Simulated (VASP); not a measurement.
A run of VASP 6.6.1:

The input INCAR:

```
SYSTEM = Ge2W
ALGO = Normal ; EDIFF = 1E-7
ENCUT = 520 ; GGA = PE
ISIF = 2 ; ISMEAR = -1
LASPH = .TRUE. ; LCHARG = .FALSE.
LREAL = .FALSE. ; LWAVE = .FALSE.
NBANDS = 28 ; NELM = 80
PREC = Accurate ; SIGMA = 0.05
```

KPOINTS

```
k-points
0
G
  11 11 11
  0 0 0
```

POSCAR

```
Ge2W
1.0
   -1.6600000000      1.6600000000      4.0960000000
    1.6600000000     -1.6600000000      4.0960000000
    1.6600000000      1.6600000000     -4.0960000000
W Ge
1 2
Direct
    0.0097770000      0.0013750000      0.0170620000
    0.6658800000      0.6596240000     -0.0018530000
    0.3282720000      0.3322400000      0.0037200000
```

Potentials or basis: VASP PAW PBE potentials, release 64 (W_sv, Ge_d).

Launch:

```console
$ cat potpaw_PBE.64/W_sv/POTCAR potpaw_PBE.64/Ge_d/POTCAR > POTCAR
$ mpirun -np 1 vasp_std > vasp.out
```

Hardware: 1 thread of Intel(R) Xeon(R) 6975P-C (Granite Rapids), with other jobs on the host.

**Question.** How long does it take, and how much memory?

**Answer.** Run time: 10 min on 1 thread of Intel(R) Xeon(R) 6975P-C (Granite Rapids), with other jobs on the host, peak memory 0.78 GiB. Counts: scf iterations 14, k points 666.
